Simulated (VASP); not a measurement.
# Ta2O5 (Pmm2) in VASP: single point with PBEsol

Aim: the single point of Ta2O5 with PBEsol.

All numbers are computed with VASP 6.6.1; they aren't measurements. Logs are shortened: lines on timing, memory, paths and dates and some standing lists are left out, and cuts for length are marked.

### 1 The cell of the first run

It takes space group Pmm2 (No. 25, orthorhombic). Conventional cell: a = 3.670 Å, b = 3.859 Å, c = 6.433 Å, α = 90.00°, β = 90.00°, γ = 90.00°. Within 2.6 Å of Ta (site symmetry mm2) lie 6 O at 1.93 to 2.18 Å. Ta (site symmetry mm2) has 6 O at 1.84 to 2.09 Å within 2.4 Å. Within 2.6 Å of O (site symmetry mm2) lie 2 Ta at 1.93 Å. O (site symmetry mm2) has 3 Ta at 2.09 to 2.15 Å and 9 O at 2.31 to 2.90 Å within 2.9 Å. O (site symmetry mm2) has 2 Ta at 1.93 Å and 8 O at 2.67 to 2.85 Å within 2.9 Å. O (site symmetry mm2) has 2 Ta at 1.84 Å within 2.4 Å. O (site symmetry mm2) has 3 Ta at 2.04 to 2.18 Å and 9 O at 2.31 to 2.91 Å within 3.0 Å.

### 2 Single point, PBEsol (atoms displaced along a vibrational mode)

File INCAR:

```
SYSTEM = Ta2O5
PREC     = Accurate       ! precision mode
ENCUT    = 520            ! plane-wave cutoff, eV
EDIFF    = 1E-6           ! SCF threshold, eV
ISMEAR   = 0              ! smearing method
SIGMA    = 0.03           ! smearing width, eV
LREAL    = .FALSE.        ! projectors in reciprocal space
LASPH    = .TRUE.         ! aspherical terms in the spheres
NELM     = 100            ! most SCF steps
ALGO     = Normal         ! electronic algorithm
ISIF     = 2              ! what is computed and relaxed
LWAVE    = .FALSE.        ! write WAVECAR
LCHARG   = .TRUE.         ! write CHGCAR
GGA      = PS             ! functional
LELF     = .TRUE.         ! ELF
LVHAR    = .TRUE.       
NBANDS   = 35             ! bands
```

File KPOINTS:

```
Automatic mesh
0
G
  10 10 6
  0 0 0
```

File POSCAR:

```
Ta2O5
1.0
    3.6699850903      0.0000000000      0.0000000000
    0.0000000000      3.8590866944      0.0000000000
    0.0000000000      0.0000000000      6.4334823743
Ta O
2 5
Direct
    0.5000000000      0.0000000000      0.5010893953
    0.0000000000      0.0000000000      0.0012070148
    0.5000000000      0.5000000000      0.4983453230
    0.0000000000      0.0000000000      0.6760618785
    0.0000000000      0.5000000000      0.0022654997
    0.5000000000      0.0000000000     -0.0202067858
    0.0000000000      0.0000000000      0.3175618033
```

Potentials or basis: VASP PAW PBE potentials, release 64 (Ta_pv, O).

Launch:

```
$ cat potpaw_PBE.64/Ta_pv/POTCAR potpaw_PBE.64/O/POTCAR > POTCAR
$ mpirun -np 1 vasp_std > vasp.out
```

OUTCAR:

```text
SYSTEM = Ta2O5
   PREC = Accurate
   ENCUT = 520
   EDIFF = 1E-6
   ISMEAR = 0
   LREAL = .FALSE.
   LASPH = .TRUE.
   NELM = 100
   ISIF = 2
   GGA = PS

 ion  position               nearest neighbor table
   1  0.500  0.000  0.501-   3 1.93   3 1.93   4 2.15   4 2.15   7 2.18   7 2.18
   2  0.000  0.000  0.001-   6 1.84   6 1.84   5 1.93   5 1.93   7 2.04   4 2.09
   3  0.500  0.500  0.498-   1 1.93   1 1.93
   4  0.000  0.000  0.676-   2 2.09   1 2.15   1 2.15
   5  0.000  0.500  0.002-   2 1.93   2 1.93
   6  0.500  0.000  0.980-   2 1.84   2 1.84
   7  0.000  0.000  0.318-   2 2.04   1 2.18   1 2.18

  LATTYP: Found a simple orthorhombic cell.
 ALAT       =     3.6699850903
 B/A-ratio  =     1.0515265320
 C/A-ratio  =     1.7529995943

  Lattice vectors:

 A1 = (   3.6699850903,   0.0000000000,   0.0000000000)
 A2 = (   0.0000000000,   3.8590866944,   0.0000000000)
 A3 = (   0.0000000000,   0.0000000000,   6.4334823743)

Analysis of symmetry for initial positions (statically):
=====================================================================
 Subroutine PRICEL returns:
 Original cell was already a primitive cell.

 Routine SETGRP: Setting up the symmetry group for a
 simple orthorhombic supercell.

 Subroutine GETGRP returns: Found  4 space group operations
 (whereof  4 operations were pure point group operations)
 out of a pool of  8 trial point group operations.

The static configuration has the point symmetry C_2v.

Analysis of symmetry for dynamics (positions and initial velocities):
=====================================================================
 Subroutine PRICEL returns:
 Original cell was already a primitive cell.

 Routine SETGRP: Setting up the symmetry group for a
 simple orthorhombic supercell.

 Subroutine GETGRP returns: Found  4 space group operations
 (whereof  4 operations were pure point group operations)
 out of a pool of  8 trial point group operations.

The dynamic configuration has the point symmetry C_2v.

 Subroutine INISYM returns: Found  4 space group operations
 (whereof  4 operations are pure point group operations),
 and found     1 'primitive' translations

----------------------------------------------------------------------------------------

                                     Primitive cell

  volume of cell :      91.1161

  direct lattice vectors                    reciprocal lattice vectors
     3.669985090  0.000000000  0.000000000     0.272480671  0.000000000  0.000000000
     0.000000000  3.859086694  0.000000000     0.000000000  0.259128669  0.000000000
     0.000000000  0.000000000  6.433482374     0.000000000  0.000000000  0.155436814

  length of vectors
     3.669985090  3.859086694  6.433482374     0.272480671  0.259128669  0.155436814

  position of ions in fractional coordinates (direct lattice)
     0.500000000  0.000000000  0.501089395
     0.000000000  0.000000000  0.001207015
     0.500000000  0.500000000  0.498345323
     0.000000000  0.000000000  0.676061879
     0.000000000  0.500000000  0.002265500
     0.500000000  0.000000000  0.979793214
     0.000000000  0.000000000  0.317561803

  ion indices of the primitive-cell ions
   primitive index   ion index
                 1           1
                 2           2
                 3           3
                 4           4
                 5           5
                 6           6
                 7           7

----------------------------------------------------------------------------------------

 KPOINTS: Automatic mesh

Automatic generation of k-mesh.
 Grid dimensions read from file:
 generate k-points for:   10   10    6

 Generating k-lattice:

  Cartesian coordinates                     Fractional coordinates (reciprocal lattice)
     0.027248067  0.000000000  0.000000000     0.100000000  0.000000000  0.000000000
     0.000000000  0.025912867  0.000000000     0.000000000  0.100000000  0.000000000
     0.000000000  0.000000000  0.025906136     0.000000000  0.000000000  0.166666667

  Length of vectors
     0.027248067  0.025912867  0.025906136

  Shift w.r.t. Gamma in fractional coordinates (k-lattice)
     0.000000000  0.000000000  0.000000000

 Subroutine IBZKPT returns following result:
 ===========================================

 Found    144 irreducible k-points:

 Following reciprocal coordinates:
            Coordinates               Weight
  0.000000  0.000000  0.000000      1.000000
  0.100000  0.000000  0.000000      2.000000
  0.200000  0.000000  0.000000      2.000000
  0.300000  0.000000  0.000000      2.000000
  0.400000  0.000000  0.000000      2.000000
  0.500000  0.000000  0.000000      1.000000
[... 16 lines left out ...]
  0.400000  0.300000  0.000000      4.000000
  0.500000  0.300000  0.000000      2.000000
 [... further k-points ...]
   k-points           NKPTS =    144   k-points in BZ     NKDIM =    144   number of bands    NBANDS=     35
   number of dos      NEDOS =    301   number of ions     NIONS =      7
   total plane-waves  NPLWV =  40320
   dimension x,y,z NGX =    28 NGY =   30 NGZ =   48
   dimension x,y,z NGXF=    56 NGYF=   60 NGZF=   96
   ions per type =               2   5
   NGX,Y,Z   is equivalent  to a cutoff of  12.68, 12.92, 12.40 a.u.
   NGXF,Y,Z  is equivalent  to a cutoff of  25.37, 25.85, 24.81 a.u.
 SYSTEM =  Ta2O5
   PREC   = accura    normal or accurate (medium, high low for compatibility)
   ISTART =      0    job   : 0-new  1-cont  2-samecut
   ICHARG =      2    charge: 1-file 2-atom 10-const
   ISPIN  =      1    spin polarized calculation?
   LNONCOLLINEAR =      F non collinear calculations
   LSORBIT =      F    spin-orbit coupling
   LASPH  =      T    aspherical Exc in radial PAW
   ENCUT  =  520.0 eV  38.22 Ry    6.18 a.u.   6.82  7.18 11.96*2*pi/ulx,y,z
   NELM   =    100;   NELMIN=  2; NELMDL= -5     # of ELM steps
   EDIFF  = 0.1E-05   stopping-criterion for ELM
   LREAL  =      F    real-space projection
   EDIFFG = 0.1E-04   stopping-criterion for IOM
   NSW    =      0    number of steps for IOM
   IBRION =     -1    ionic relax: 0-MD 1-quasi-New 2-CG
   NFREE  =      0    steps in history (QN), initial steepest desc. (CG)
   ISIF   =      2    stress and relaxation
   ISYM   =      2    0-nonsym 1-usesym 2-fastsym
   POTIM  = 0.5000    time-step for ionic-motion
   TEBEG  =    0.0;   TEEND  =   0.0 temperature during run
   PSTRESS=    0.0 pullay stress
   NELECT =      52.0000    total number of electrons
   NUPDOWN=      -1.0000    fix difference up-down
   EMIN   =  10.00;   EMAX   =-10.00  energy-range for DOS
   EFERMI =   0.00;   METHOD = LEGACY
   ISMEAR =     0;   SIGMA  =   0.03  broadening in eV -4-tet -1-fermi 0-gaus
   EFERMI_NEDOS =   21; number of points for ismear=-14 and -15
   IALGO  =     38    algorithm
   IMIX   =      4    mixing-type and parameters
     AMIX     =   0.40;   BMIX     =  1.00
     AMIX_MAG =   1.60;   BMIX_MAG =  1.00
  volume/ion in A,a.u.               =      13.02        87.84
  Fermi-wavevector in a.u.,A,eV,Ry     =   1.357931  2.566117 25.088816  1.843976
  Thomas-Fermi vector in A             =   2.484807
   LORBIT       =      0    0 simple, 1 ext, 2 COOP (PROOUT), +10 PAW based schemes
   GGA     = PS    functional components
   LHFCALC =     F    Hartree Fock is set to
   AEXX    =    0.0000 exact exchange contribution
   IVDW    =     0    specifies the selected vdW correction
   LEPSILON=     F    determine dielectric tensor
   LRPA    =     F    only Hartree local field effects (RPA)
 non-spin polarized calculation
 Gauss-broadening in eV      SIGMA  =   0.03
  energy-cutoff  :      520.00
  volume of cell :       91.12
 maximum number of plane-waves:      2486
 NGX is ok and might be reduce to    28
   NGX = 13   NGY = 15   NGZ = 23

 number of electron      52.0000009 magnetization

 Free energy of the ion-electron system (eV)
  ---------------------------------------------------
  ext. energy  EPLUGINS =         0.00000000
  ---------------------------------------------------
  free energy    TOTEN  =       -68.95683136 eV

  energy without entropy =      -68.95683136  energy(sigma->0) =      -68.95683136

 E-fermi :   2.4090     XC(G=0): -10.6707

 val. band max:        2.2404805519   @ k =   0.5000   0.5000   0.0000
 cond. band min:       2.5942081287   @ k =   0.5000   0.0000   0.0000
 fundamental gap:      0.3537275768
 Fermi energy:         2.4090314581

 k-point     1 :       0.0000    0.0000    0.0000
  band No.  band energies     occupation
      1     -34.3517      2.00000
      2     -34.0644      2.00000
      3     -33.9472      2.00000
      4     -32.2165      2.00000
      5     -32.0708      2.00000
      6     -31.8474      2.00000
[... 27 lines left out ...]
     34       8.3609      0.00000
     35       8.7943      0.00000

 k-point     2 :       0.1000    0.0000    0.0000
  band No.  band energies     occupation
      1     -34.3499      2.00000
      2     -34.0639      2.00000
      3     -33.9582      2.00000
      4     -32.2415      2.00000
      5     -32.0698      2.00000
      6     -31.8463      2.00000
[... 27 lines left out ...]
     34       8.3800      0.00000
     35       8.4481      0.00000

 k-point     3 :       0.2000    0.0000    0.0000
  band No.  band energies     occupation
      1     -34.3451      2.00000
      2     -34.0627      2.00000
      3     -33.9869      2.00000
      4     -32.3061      2.00000
      5     -32.0674      2.00000
      6     -31.8435      2.00000
[... 27 lines left out ...]
     34       7.6820      0.00000
     35       8.5773      0.00000
[... 723 lines left out ...]
 k-point    23 :       0.4000    0.3000    0.0000
  band No.  band energies     occupation
      1     -34.3312      2.00000
      2     -34.1375      2.00000
      3     -34.0469      2.00000
      4     -32.4418      2.00000
      5     -32.0585      2.00000
      6     -31.9229      2.00000
[... 27 lines left out ...]
     34       9.5885      0.00000
     35      10.5616      0.00000

 k-point    24 :       0.5000    0.3000    0.0000
  band No.  band energies     occupation
      1     -34.3294      2.00000
      2     -34.1369      2.00000
      3     -34.0576      2.00000
      4     -32.4650      2.00000
      5     -32.0576      2.00000
      6     -31.9218      2.00000
[... 27 lines left out ...]
     34      10.0839      0.00000
     35      10.3301      0.00000

 [... further k-points ...]

------------------------ aborting loop because EDIFF is reached ----------------------------------------

  FORCE on cell =-STRESS in cart. coord.  units (eV):
  Direction    XX          YY          ZZ          XY          YZ          ZX
  --------------------------------------------------------------------------------------
  -------------------------------------------------------------------------------------
  Total       -0.7248228      0.6292452      0.3019718      0.0000000      0.0000000      0.0000000
  in kB      -12.7452240     11.0645951      5.3098471      0.0000000      0.0000000      0.0000000
  external PRESSURE =       1.2097394 kB  Pullay stress =       0.0000000 kB

 VOLUME and BASIS-vectors are now :
 -----------------------------------------------------------------------------
  energy-cutoff  :      520.00
  volume of cell :       91.12
      direct lattice vectors                 reciprocal lattice vectors
     3.669985090  0.000000000  0.000000000     0.272480671  0.000000000  0.000000000
     0.000000000  3.859086694  0.000000000     0.000000000  0.259128669  0.000000000
     0.000000000  0.000000000  6.433482374     0.000000000  0.000000000  0.155436814

 POSITION                                       TOTAL-FORCE (eV/Angst)
 -----------------------------------------------------------------------------------
      1.83499      0.00000      3.22375         0.000000      0.000000      0.722828
      0.00000      0.00000      0.00777         0.000000      0.000000      0.565192
      1.83499      1.92954      3.20610         0.000000      0.000000     -0.099029
      0.00000      0.00000      4.34943         0.000000      0.000000     -0.202471
      0.00000      1.92954      0.01458         0.000000      0.000000      0.123730
      1.83499      0.00000      6.30348         0.000000      0.000000     -0.971231
      0.00000      0.00000      2.04303         0.000000      0.000000     -0.139020
 -----------------------------------------------------------------------------------
    total drift:                                0.000000     -0.000000     -0.000171

  FREE ENERGIE OF THE ION-ELECTRON SYSTEM (eV)
  ---------------------------------------------------
  free  energy   TOTEN  =       -68.9568313630 eV

  energy  without entropy=      -68.9568313630  energy(sigma->0) =      -68.95683136
```

Wall time 12 min (1 thread of Oxide Virtual Turin-like, shared host); peak memory 0.41 GiB.

Results:

```yaml
Free_energy: -68.9568 eV
Pressure: 0.1 GPa
Largest_force: 0.971 eV/Å
Band_gap_on_the_k_mesh: 0.35 eV (least direct gap 0.57 eV)
```

Forces on the atoms (eV/Å):
```
Ta   0.000  0.000  0.723
Ta   0.000  0.000  0.565
O    0.000  0.000 -0.099
O    0.000  0.000 -0.202
O    0.000  0.000  0.124
O    0.000  0.000 -0.971
O    0.000  0.000 -0.139
```

Caveat: the cell differs from its parent crystal (atoms displaced along a vibrational mode); the PAW data sets were made with another functional, which shifts forces and pressure a little; spin-orbit coupling is left out, which moves the levels of the heavy elements.
